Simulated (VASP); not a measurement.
# MnI2 in VASP: notebook, part 2 of 2

VASP 6.6.1. Earlier steps stand in the parts before.

**3. Work function, PBE, collinear spin, ferromagnetic start**

INCAR reads:

```
PREC = Accurate
ENCUT = 520
EDIFF = 1E-6
ISMEAR = -1
SIGMA = 0.05
LREAL = False
LASPH = True
NELM = 100
ALGO = Normal
ISIF = 2
LWAVE = False
LCHARG = False
ISPIN = 2
MAGMOM = 0 0 0 0 4 4
LORBIT = 11
LMAXMIX = 4
LDIPOL = True
IDIPOL = 3
DIPOL = 0.5 0.5 0.500
GGA = PE
EFIELD = 0.3
LVHAR = True
LVACPOTAV = True
```

KPOINTS reads:

```
Automatic mesh
0
Gamma
  7 7 1
```

POSCAR reads:

```
MnI2
1.0
    4.1600018707      0.0000000000      0.0000000000
   -2.0800009353      3.6026672998      0.0000000000
    0.0000000000      0.0000000000     25.2300000000
I Mn
4 2
Direct
    0.6666666667      0.3333333334      0.2972651605
    0.3333333333      0.6666666666      0.4324217202
    0.6666666667      0.3333333334      0.5675782798
    0.3333333333      0.6666666666      0.7027348395
    0.0000000000      0.0000000000      0.3648434403
    0.0000000000      0.0000000000      0.6351565597
```

Potentials or basis: VASP PAW PBE potentials, release 64 (I, Mn_pv).

Run with:

```console
$ cat potpaw_PBE.64/I/POTCAR potpaw_PBE.64/Mn_pv/POTCAR > POTCAR
$ mpirun -np 1 vasp_std > vasp.out
```

OUTCAR:

```text
PREC = Accurate
   ENCUT = 520
   EDIFF = 1E-6
   ISMEAR = -1
   LREAL = False
   LASPH = True
   NELM = 100
   ISIF = 2
   ISPIN = 2
   LORBIT = 11
   GGA = PE

 ion  position               nearest neighbor table
   1  0.667  0.333  0.297-   5 2.95   5 2.95   5 2.95
   2  0.333  0.667  0.432-   5 2.95   5 2.95   5 2.95
   3  0.667  0.333  0.568-   6 2.95   6 2.95   6 2.95
   4  0.333  0.667  0.703-   6 2.95   6 2.95   6 2.95
   5  0.000  0.000  0.365-   1 2.95   1 2.95   1 2.95   2 2.95   2 2.95   2 2.95
   6  0.000  0.000  0.635-   4 2.95   4 2.95   4 2.95   3 2.95   3 2.95   3 2.95

  LATTYP: Found a hexagonal cell.
 ALAT       =     4.1600018707
 C/A-ratio  =     6.0649011188

  Lattice vectors:

 A1 = (   4.1600018707,   0.0000000000,   0.0000000000)
 A2 = (  -2.0800009353,   3.6026672998,   0.0000000000)
 A3 = (   0.0000000000,   0.0000000000,  25.2300000000)

Analysis of symmetry for initial positions (statically):
=====================================================================
 Subroutine PRICEL returns:
 Original cell was already a primitive cell.

 Routine SETGRP: Setting up the symmetry group for a
 hexagonal supercell.

 Subroutine GETGRP returns: Found 12 space group operations
 (whereof 12 operations were pure point group operations)
 out of a pool of 24 trial point group operations.

The static configuration has the point symmetry D_3d.

Analysis of symmetry for dynamics (positions and initial velocities):
=====================================================================
 An external electric field (EFIELD) may reduce the allowed symmetry operations
 Subroutine PRICEL returns:
 Original cell was already a primitive cell.

 Routine SETGRP: Setting up the symmetry group for a
 hexagonal supercell.

 Subroutine GETGRP returns: Found  6 space group operations
[... 165 lines left out ...]
 fundamental gap:      0.8020697987
 Fermi energy:        -0.0763259060

 spin component 1

 k-point     1 :       0.0000    0.0000    0.0000
  band No.  band energies     occupation
      1     -51.0657      1.00000
      2     -51.0657      1.00000
      3     -51.0546      1.00000
      4     -50.6458      1.00000
      5     -50.6458      1.00000
      6     -50.6348      1.00000
[... 301 lines left out ...]
     35       4.4297      0.00000
     36       4.7341      0.00000
 Fermi energy:        -0.0763259060

 spin component 2

 k-point     1 :       0.0000    0.0000    0.0000
  band No.  band energies     occupation
      1     -46.3766      1.00000
      2     -46.3766      1.00000
      3     -46.3642      1.00000
      4     -45.9574      1.00000
      5     -45.9574      1.00000
      6     -45.9451      1.00000
[... 301 lines left out ...]
     35       4.8786      0.00000
     36       5.1781      0.00000

------------------------ aborting loop because EDIFF is reached ----------------------------------------

  FORCE on cell =-STRESS in cart. coord.  units (eV):
  Direction    XX          YY          ZZ          XY          YZ          ZX
  --------------------------------------------------------------------------------------
  -------------------------------------------------------------------------------------
  Total       -0.6782904     -0.6782904     -1.2380004     -0.0000000      0.0000000      0.0000000
  in kB       -2.8740301     -2.8740301     -5.2456151     -0.0000000      0.0000000      0.0000000
  external PRESSURE =      -3.6645584 kB  Pullay stress =       0.0000000 kB

 VOLUME and BASIS-vectors are now :
 -----------------------------------------------------------------------------
  energy-cutoff  :      520.00
  volume of cell :      378.12
      direct lattice vectors                 reciprocal lattice vectors
     4.160001871  0.000000000  0.000000000     0.240384507  0.138786060  0.000000000
    -2.080000935  3.602667300  0.000000000     0.000000000  0.277572120  0.000000000
     0.000000000  0.000000000 25.230000000     0.000000000  0.000000000  0.039635355

 POSITION                                       TOTAL-FORCE (eV/Angst)
 -----------------------------------------------------------------------------------
      2.08000      1.20089      7.50000        -0.000000     -0.000000      0.299724
      0.00000      2.40178     10.91000         0.000000     -0.000000     -0.331546
      2.08000      1.20089     14.32000         0.000000      0.000000      0.425151
      0.00000      2.40178     17.73000         0.000000      0.000000     -0.202358
      0.00000      0.00000      9.20500         0.000000      0.000000     -0.110739
      0.00000      0.00000     16.02500        -0.000000      0.000000     -0.080232
 -----------------------------------------------------------------------------------
    total drift:                                0.000000     -0.000000      0.001629

  FREE ENERGIE OF THE ION-ELECTRON SYSTEM (eV)
  ---------------------------------------------------
  free  energy   TOTEN  =       -26.7333110190 eV

  energy  without entropy=      -26.7332783248  energy(sigma->0) =      -26.73329467

 total charge

# of ion       s       p       d       tot
------------------------------------------
    1        1.510   2.774   0.016   4.300
    2        1.510   2.781   0.017   4.308
    3        1.511   2.772   0.018   4.301
    4        1.508   2.783   0.016   4.308
    5        0.202   6.130   4.904  11.236
    6        0.203   6.130   4.904  11.236
--------------------------------------------------
tot          6.444  23.371   9.875  39.689

 magnetization (x)

# of ion       s       p       d       tot
------------------------------------------
    1        0.008   0.085   0.004   0.098
    2        0.009   0.080   0.005   0.094
    3        0.009   0.086   0.004   0.099
    4        0.009   0.079   0.004   0.092
    5        0.039   0.026   4.326   4.391
    6        0.039   0.026   4.326   4.391
--------------------------------------------------
tot          0.113   0.381   8.670   9.164
```

OSZICAR:

```text
N       E                     dE             d eps       ncg     rms          rms(c)
DAV:   1     0.377035697545E+03    0.37704E+03   -0.25177E+04  1408   0.122E+03
DAV:   2     0.145329932714E+02   -0.36250E+03   -0.34824E+03  1360   0.274E+02
DAV:   3    -0.266948441669E+02   -0.41228E+02   -0.40470E+02  1484   0.836E+01
[... 12 lines left out ...]
DAV:  57    -0.267332087567E+02   -0.24549E-04   -0.72384E-05  1280   0.346E-02    0.102E-01
DAV:  58    -0.267332335782E+02   -0.24821E-04   -0.66002E-06  1264   0.147E-02    0.112E-01
DAV:  59    -0.267332540757E+02   -0.20498E-04   -0.15734E-06   936   0.119E-02    0.111E-01
DAV:  60    -0.267333033565E+02   -0.49281E-04   -0.28720E-06  1136   0.120E-02    0.790E-02
DAV:  61    -0.267333110591E+02   -0.77026E-05   -0.21114E-06  1064   0.730E-03    0.633E-02
DAV:  62    -0.267333110190E+02    0.40132E-07   -0.35605E-07   748   0.279E-03
   1 F= -.26733311E+02 E0= -.26733295E+02  d E =-.326941E-04  mag=     9.9986
```

It took 14 min on 1 thread of Intel Xeon 6975P-C (Granite Rapids), shared host; peak memory 0.72 GiB.

What came out:

* Free energy: -26.7333 eV
* Largest force: 0.425 eV/Å
* Band gap on the k mesh: 0.80 eV, indirect (least direct gap 1.01 eV)
* Net moment: 10.00 μB per cell
* Site moments: I +0.10, +0.09; Mn +4.39 μB
* Valence electrons inside the program's atomic spheres: I 4.30, 4.31; Mn 11.24

Forces on the atoms (eV/Å):
```
I    0.000  0.000  0.300
I    0.000  0.000 -0.332
I    0.000  0.000  0.425
I    0.000  0.000 -0.202
Mn   0.000  0.000 -0.111
Mn   0.000  0.000 -0.080
```

Levels at points of the mesh, in eV from the valence-band top:
Spin up:
```
           k point  band 30  band 31  band 32  band 33  band 34  band 35
(0.00, 0.00, 0.00)    -0.43     0.00     0.00     2.61     3.36     3.75
```
Spin down:
```tsv
k point	band 18	band 19	band 20	band 21	band 22	band 23	band 24	band 25	band 26	band 27
(0.00, 0.00, 0.00)	-1.19	-1.16	-1.16	-0.72	-0.72	1.06	1.06	1.16	1.49	1.49
```

Caveat: spin-orbit coupling is left out, which moves the levels of the heavy elements; the cell's inner coordinates are idealised or old, which leaves forces on the atoms.
